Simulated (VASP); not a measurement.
# Ba2CuHgO4 (P4/mmm) in VASP: further runs

The runs below take Ba2CuHgO4 through relaxation of shape and atoms at fixed volume, single point, with PBEsol.

Everything below comes from runs of VASP 6.6.1. Logs are shortened: lines on timing, memory, paths and dates and some standing lists are left out, and cuts for length are marked.

### Step 1. The cell of the first run

It takes space group P4/mmm (No. 123, tetragonal). Conventional cell: a = 3.782 Å, b = 3.782 Å, c = 9.317 Å, α = 90.00°, β = 90.00°, γ = 90.00°. Ba (site symmetry 4mm) has 8 O at 2.64 to 2.81 Å and 4 Cu at 3.25 Å within 3.5 Å. Within 2.5 Å of Cu (site symmetry 4/mmm) lie 4 O at 1.89 Å. Within 2.6 Å of Hg (site symmetry 4/mmm) lie 2 O at 1.95 Å. O (site symmetry 4mm) has 1 Hg at 1.95 Å within 2.6 Å. Within 2.5 Å of O (site symmetry mmm) lie 2 Cu at 1.89 Å.

### Step 2. Relaxation of shape and atoms at fixed volume, PBEsol (16.66 Å³/atom)

INCAR reads:

```
SYSTEM = Ba2CuHgO4
  PREC = Accurate
  ENCUT = 600
  EDIFF = 1E-7
  ISMEAR = 0
  SIGMA = 0.1
  LREAL = .False.
  LASPH = .True.
  NELM = 120
  ALGO = Normal
  ISIF = 4
  LWAVE = .False.
  LCHARG = .False.
  GGA = PS
  IBRION = 2
  NSW = 50
  EDIFFG = -0.01
  GGA_COMPAT = .False.
  NELMIN = 4
```

KPOINTS reads:

```
Automatic mesh
0
Gamma
  10 10 4
  0 0 0
```

POSCAR reads:

```
Ba2CuHgO4
1.0
    3.7824979847      0.0000000000      0.0000000000
    0.0000000000      3.7824979847      0.0000000000
    0.0000000000      0.0000000000      9.3165950778
Ba Cu Hg O
2 1 1 4
Direct
    0.5000000000      0.5000000000      0.6984122791
    0.5000000000      0.5000000000      0.3015877209
    0.0000000000      0.0000000000      0.5000000000
    0.0000000000      0.0000000000      0.0000000000
    0.0000000000      0.0000000000      0.7911373017
    0.0000000000      0.0000000000      0.2088626983
    0.0000000000      0.5000000000      0.5000000000
    0.5000000000      0.0000000000      0.5000000000
```

Potentials or basis: VASP PAW PBE potentials, release 64 (Ba_sv, Cu, Hg, O).

The run is started by

```
cat potpaw_PBE.64/Ba_sv/POTCAR potpaw_PBE.64/Cu/POTCAR potpaw_PBE.64/Hg/POTCAR potpaw_PBE.64/O/POTCAR > POTCAR
mpirun -np 1 vasp_std > vasp.out
```

OUTCAR:

```text
SYSTEM = Ba2CuHgO4
   PREC = Accurate
   ENCUT = 600
   EDIFF = 1E-7
   ISMEAR = 0
   LREAL = .False.
   LASPH = .True.
   NELM = 120
   ISIF = 4
   GGA = PS
   IBRION = 2
   NSW = 50
   EDIFFG = -0.01
   NELMIN = 4

 ion  position               nearest neighbor table
   1  0.500  0.500  0.698-   7 2.64   8 2.64   8 2.64   7 2.64   5 2.81   5 2.81   5 2.81   5 2.81
                             3 3.25   3 3.25   3 3.25   3 3.25   2 3.70   4 3.88   4 3.88   4 3.88
   2  0.500  0.500  0.302-   7 2.64   8 2.64   8 2.64   7 2.64   6 2.81   6 2.81   6 2.81   6 2.81
                             3 3.25   3 3.25   3 3.25   3 3.25   1 3.70   4 3.88   4 3.88   4 3.88
   3  0.000  0.000  0.500-   7 1.89   8 1.89   7 1.89   8 1.89   1 3.25   2 3.25   1 3.25   1 3.25
                             2 3.25   2 3.25   1 3.25   2 3.25
   4  0.000  0.000  0.000-   5 1.95   6 1.95   1 3.88   2 3.88   1 3.88   2 3.88   1 3.88   2 3.88
                             1 3.88   2 3.88
   5  0.000  0.000  0.791-   4 1.95   1 2.81   1 2.81   1 2.81   1 2.81
   6  0.000  0.000  0.209-   4 1.95   2 2.81   2 2.81   2 2.81   2 2.81
   7  0.000  0.500  0.500-   3 1.89   3 1.89   1 2.64   2 2.64   1 2.64   2 2.64
   8  0.500  0.000  0.500-   3 1.89   3 1.89   1 2.64   1 2.64   2 2.64   2 2.64

  LATTYP: Found a simple tetragonal cell.
 ALAT       =     3.7824979847
 C/A-ratio  =     2.4630799846

  Lattice vectors:

 A1 = (   3.7824979847,   0.0000000000,   0.0000000000)
 A2 = (   0.0000000000,   3.7824979847,   0.0000000000)
 A3 = (   0.0000000000,   0.0000000000,   9.3165950778)

Analysis of symmetry for initial positions (statically):
=====================================================================
 Subroutine PRICEL returns:
 Original cell was already a primitive cell.

 Routine SETGRP: Setting up the symmetry group for a
 simple tetragonal supercell.

 Subroutine GETGRP returns: Found 16 space group operations
 (whereof 16 operations were pure point group operations)
 out of a pool of 16 trial point group operations.

The static configuration has the point symmetry D_4h.

Analysis of symmetry for dynamics (positions and initial velocities):
=====================================================================
 Subroutine PRICEL returns:
 Original cell was already a primitive cell.

 Routine SETGRP: Setting up the symmetry group for a
 simple tetragonal supercell.

 Subroutine GETGRP returns: Found 16 space group operations
 (whereof 16 operations were pure point group operations)
 out of a pool of 16 trial point group operations.

The dynamic configuration has the point symmetry D_4h.

 Subroutine INISYM returns: Found 16 space group operations
 (whereof 16 operations are pure point group operations),
 and found     1 'primitive' translations

----------------------------------------------------------------------------------------

                                     Primitive cell

  volume of cell :     133.2952

  direct lattice vectors                    reciprocal lattice vectors
     3.782497985  0.000000000  0.000000000     0.264375554  0.000000000  0.000000000
     0.000000000  3.782497985  0.000000000     0.000000000  0.264375554  0.000000000
     0.000000000  0.000000000  9.316595078     0.000000000  0.000000000  0.107335351

  length of vectors
     3.782497985  3.782497985  9.316595078     0.264375554  0.264375554  0.107335351

  position of ions in fractional coordinates (direct lattice)
     0.500000000  0.500000000  0.698412279
     0.500000000  0.500000000  0.301587721
     0.000000000  0.000000000  0.500000000
     0.000000000  0.000000000  0.000000000
     0.000000000  0.000000000  0.791137302
     0.000000000  0.000000000  0.208862698
     0.000000000  0.500000000  0.500000000
     0.500000000  0.000000000  0.500000000

  ion indices of the primitive-cell ions
   primitive index   ion index
                 1           1
                 2           2
                 3           3
                 4           4
                 5           5
                 6           6
                 7           7
                 8           8

----------------------------------------------------------------------------------------

 KPOINTS: Automatic mesh

Automatic generation of k-mesh.
 Grid dimensions read from file:
 generate k-points for:   10   10    4

 Generating k-lattice:

  Cartesian coordinates                     Fractional coordinates (reciprocal lattice)
     0.026437555  0.000000000  0.000000000     0.100000000  0.000000000  0.000000000
     0.000000000  0.026437555  0.000000000     0.000000000  0.100000000  0.000000000
     0.000000000  0.000000000  0.026833838     0.000000000  0.000000000  0.250000000

  Length of vectors
     0.026437555  0.026437555  0.026833838

  Shift w.r.t. Gamma in fractional coordinates (k-lattice)
     0.000000000  0.000000000  0.000000000

 Subroutine IBZKPT returns following result:
 ===========================================

 Found     63 irreducible k-points:

 Following reciprocal coordinates:
            Coordinates               Weight
  0.000000  0.000000  0.000000      1.000000
  0.100000  0.000000  0.000000      4.000000
  0.200000  0.000000  0.000000      4.000000
  0.300000  0.000000  0.000000      4.000000
  0.400000  0.000000  0.000000      4.000000
  0.500000  0.000000  0.000000      2.000000
[... 16 lines left out ...]
  0.100000  0.000000  0.250000      8.000000
  0.200000  0.000000  0.250000      8.000000
 [... further k-points ...]
   k-points           NKPTS =     63   k-points in BZ     NKDIM =     63   number of bands    NBANDS=     40
   number of dos      NEDOS =    301   number of ions     NIONS =      8
   total plane-waves  NPLWV =  72000
   dimension x,y,z NGX =    30 NGY =   30 NGZ =   80
   dimension x,y,z NGXF=    60 NGYF=   60 NGZF=  160
   ions per type =               2   1   1   4
   NGX,Y,Z   is equivalent  to a cutoff of  13.19, 13.19, 14.28 a.u.
   NGXF,Y,Z  is equivalent  to a cutoff of  26.37, 26.37, 28.55 a.u.
 SYSTEM =  Ba2CuHgO4
   PREC   = accura    normal or accurate (medium, high low for compatibility)
   ISTART =      0    job   : 0-new  1-cont  2-samecut
   ICHARG =      2    charge: 1-file 2-atom 10-const
   ISPIN  =      1    spin polarized calculation?
   LNONCOLLINEAR =      F non collinear calculations
   LSORBIT =      F    spin-orbit coupling
   LASPH  =      T    aspherical Exc in radial PAW
   ENCUT  =  600.0 eV  44.10 Ry    6.64 a.u.   7.55  7.55 18.61*2*pi/ulx,y,z
   NELM   =    120;   NELMIN=  4; NELMDL= -5     # of ELM steps
   EDIFF  = 0.1E-06   stopping-criterion for ELM
   LREAL  =      F    real-space projection
   EDIFFG = -.1E-01   stopping-criterion for IOM
   NSW    =     50    number of steps for IOM
   IBRION =      2    ionic relax: 0-MD 1-quasi-New 2-CG
   NFREE  =      1    steps in history (QN), initial steepest desc. (CG)
   ISIF   =      4    stress and relaxation
   ISYM   =      2    0-nonsym 1-usesym 2-fastsym
   POTIM  = 0.5000    time-step for ionic-motion
   TEBEG  =    0.0;   TEEND  =   0.0 temperature during run
   PSTRESS=    0.0 pullay stress
   NELECT =      67.0000    total number of electrons
   NUPDOWN=      -1.0000    fix difference up-down
   EMIN   =  10.00;   EMAX   =-10.00  energy-range for DOS
   EFERMI =   0.00;   METHOD = LEGACY
   ISMEAR =     0;   SIGMA  =   0.10  broadening in eV -4-tet -1-fermi 0-gaus
   EFERMI_NEDOS =   21; number of points for ismear=-14 and -15
   IALGO  =     38    algorithm
   IMIX   =      4    mixing-type and parameters
     AMIX     =   0.40;   BMIX     =  1.00
     AMIX_MAG =   1.60;   BMIX_MAG =  1.00
  volume/ion in A,a.u.               =      16.66       112.44
  Fermi-wavevector in a.u.,A,eV,Ry     =   1.301652  2.459766 23.052323  1.694298
  Thomas-Fermi vector in A             =   2.432772
   LORBIT       =      0    0 simple, 1 ext, 2 COOP (PROOUT), +10 PAW based schemes
   GGA     = PS    functional components
   LHFCALC =     F    Hartree Fock is set to
   AEXX    =    0.0000 exact exchange contribution
   IVDW    =     0    specifies the selected vdW correction
   LEPSILON=     F    determine dielectric tensor
   LRPA    =     F    only Hartree local field effects (RPA)
 conjugate gradient relaxation of ions
 non-spin polarized calculation
 Gauss-broadening in eV      SIGMA  =   0.10
  energy-cutoff  :      600.00
  volume of cell :      133.30
 maximum number of plane-waves:      4486
   NGX = 15   NGY = 15   NGZ = 37

--------------------------------------- Ionic step        1  -------------------------------------------

 number of electron      67.0000016 magnetization

 Free energy of the ion-electron system (eV)
  ---------------------------------------------------
  ext. energy  EPLUGINS =         0.00000000
  ---------------------------------------------------
  free energy    TOTEN  =       -42.93601952 eV

  energy without entropy =      -42.93038439  energy(sigma->0) =      -42.93320196

------------------------ aborting loop because EDIFF is reached ----------------------------------------

  FORCE on cell =-STRESS in cart. coord.  units (eV):
  Direction    XX          YY          ZZ          XY          YZ          ZX
  --------------------------------------------------------------------------------------
  -------------------------------------------------------------------------------------
  Total        5.9581916      5.9581916      8.1677866     -0.0000000     -0.0000000      0.0000000
  in kB       71.6160586     71.6160586     98.1748695     -0.0000000     -0.0000000      0.0000000
  external PRESSURE =      80.4689956 kB  Pullay stress =       0.0000000 kB
[... 107 lines left out ...]
  FREE ENERGIE OF THE ION-ELECTRON SYSTEM (eV)
  ---------------------------------------------------
  free  energy   TOTEN  =       -42.9656955642 eV

  energy  without entropy=      -42.9588258780  energy(sigma->0) =      -42.96226072

[... ionic steps 4 to 7 ...]

--------------------------------------- Ionic step        8  -------------------------------------------

 number of electron      67.0000017 magnetization

------------------------ aborting loop because EDIFF is reached ----------------------------------------
[... 79 lines left out ...]
--------------------------------------- Ionic step       10  -------------------------------------------

 number of electron      67.0000016 magnetization

 Free energy of the ion-electron system (eV)
  ---------------------------------------------------
  ext. energy  EPLUGINS =         0.00000000
  ---------------------------------------------------
  free energy    TOTEN  =       -42.98193679 eV

  energy without entropy =      -42.97469194  energy(sigma->0) =      -42.97831436

 E-fermi :   3.4683     XC(G=0): -10.5347

 val. band max:        3.4612063986   @ k =   0.4000   0.1000   0.5000
 cond. band min:       3.4885409925   @ k =   0.5000   0.0000   0.0000
 fundamental gap:      0.0273345939
 Fermi energy:         3.4683446481

 k-point     1 :       0.0000    0.0000    0.0000
  band No.  band energies     occupation
      1     -22.9662      2.00000
      2     -22.8488      2.00000
      3     -15.0877      2.00000
      4     -14.8868      2.00000
      5     -14.3314      2.00000
      6     -13.5493      2.00000
[... 1021 lines left out ...]
     39       7.9862      0.00000
     40       8.3344      0.00000

 [... further k-points ...]

------------------------ aborting loop because EDIFF is reached ----------------------------------------

  FORCE on cell =-STRESS in cart. coord.  units (eV):
  Direction    XX          YY          ZZ          XY          YZ          ZX
  --------------------------------------------------------------------------------------
  -------------------------------------------------------------------------------------
  Total        4.9798079      4.9798079      4.9839142      0.0000000      0.0000000     -0.0000000
  in kB       59.8561173     59.8561173     59.9054745      0.0000000      0.0000000     -0.0000000
  external PRESSURE =      59.8725697 kB  Pullay stress =       0.0000000 kB
[... 23 lines left out ...]
  FREE ENERGIE OF THE ION-ELECTRON SYSTEM (eV)
  ---------------------------------------------------
  free  energy   TOTEN  =       -42.9819367930 eV

  energy  without entropy=      -42.9746919364  energy(sigma->0) =      -42.97831436

 reached required accuracy - stopping structural energy minimisation
```

Wall time 25 min (1 thread of Intel Xeon 6975P-C (Granite Rapids), shared host); peak memory 0.58 GiB.

Results:

- Free energy: -42.9819 eV
- Energy gained by relaxing: 5.7 meV/atom
- Ionic steps: 10
- Pressure after relaxing: 6.0 GPa
- Largest force after relaxing: 0.004 eV/Å
- Band gap on the k mesh: zero (an odd number of electrons rules out a gap without spin polarisation)

Forces on the atoms (eV/Å):
```
Ba   0.000  0.000 -0.004
Ba   0.000  0.000  0.004
Cu   0.000  0.000  0.000
Hg   0.000  0.000  0.000
O    0.000  0.000  0.001
O    0.000  0.000 -0.001
O    0.000  0.000  0.000
O    0.000  0.000  0.000
```

Step by step:
| step | energy change (eV) | largest force (eV/Å) | pressure (GPa) | volume (Å³) |
| --- | --- | --- | --- | --- |
| 1 | 0.0000 | 0.7172 | 8.05 | 133.30 |
| 2 | -0.0225 | 0.3078 | 6.29 | 133.30 |
| 3 | -0.0297 | 0.2468 | 6.85 | 133.30 |
| 4 | -0.0391 | 0.0987 | 6.53 | 133.30 |
| 5 | -0.0430 | 0.1157 | 6.17 | 133.30 |
| 6 | -0.0448 | 0.0476 | 6.07 | 133.30 |
| 7 | -0.0456 | 0.0683 | 5.89 | 133.30 |
| 8 | -0.0457 | 0.0433 | 5.93 | 133.30 |
| 9 | -0.0457 | 0.0494 | 6.02 | 133.30 |
| 10 | -0.0459 | 0.0043 | 5.99 | 133.30 |

Final structure:
```
Ba Cu Hg O
1.0
     3.79852    0.00000    0.00000
     0.00000    3.79852    0.00000
     0.00000    0.00000    9.23816
Ba Cu Hg O
2 1 1 4
Direct
  0.50000 0.50000 0.70313
  0.50000 0.50000 0.29687
  0.00000 0.00000 0.50000
  0.00000 0.00000 0.00000
  0.00000 0.00000 0.78574
  0.00000 0.00000 0.21426
  0.00000 0.50000 0.50000
  0.50000 0.00000 0.50000
```

Caveat: the PAW data sets were made with another functional, which shifts forces and pressure a little; spin-orbit coupling is left out, which moves the levels of the heavy elements; an odd number of electrons without spin polarisation forces a metal; a magnetic or distorted state may lie lower; semilocal functionals often make such compounds metallic where correlation or magnetic order opens a gap, which also shifts bond lengths. With open d or f shells a metallic result of PBEsol can be an artefact of self-interaction; +U or a hybrid may open a gap.

[end of part 1 of 2]

The gap in the log of VASP goes by the Fermi energy; the results here count the filled bands.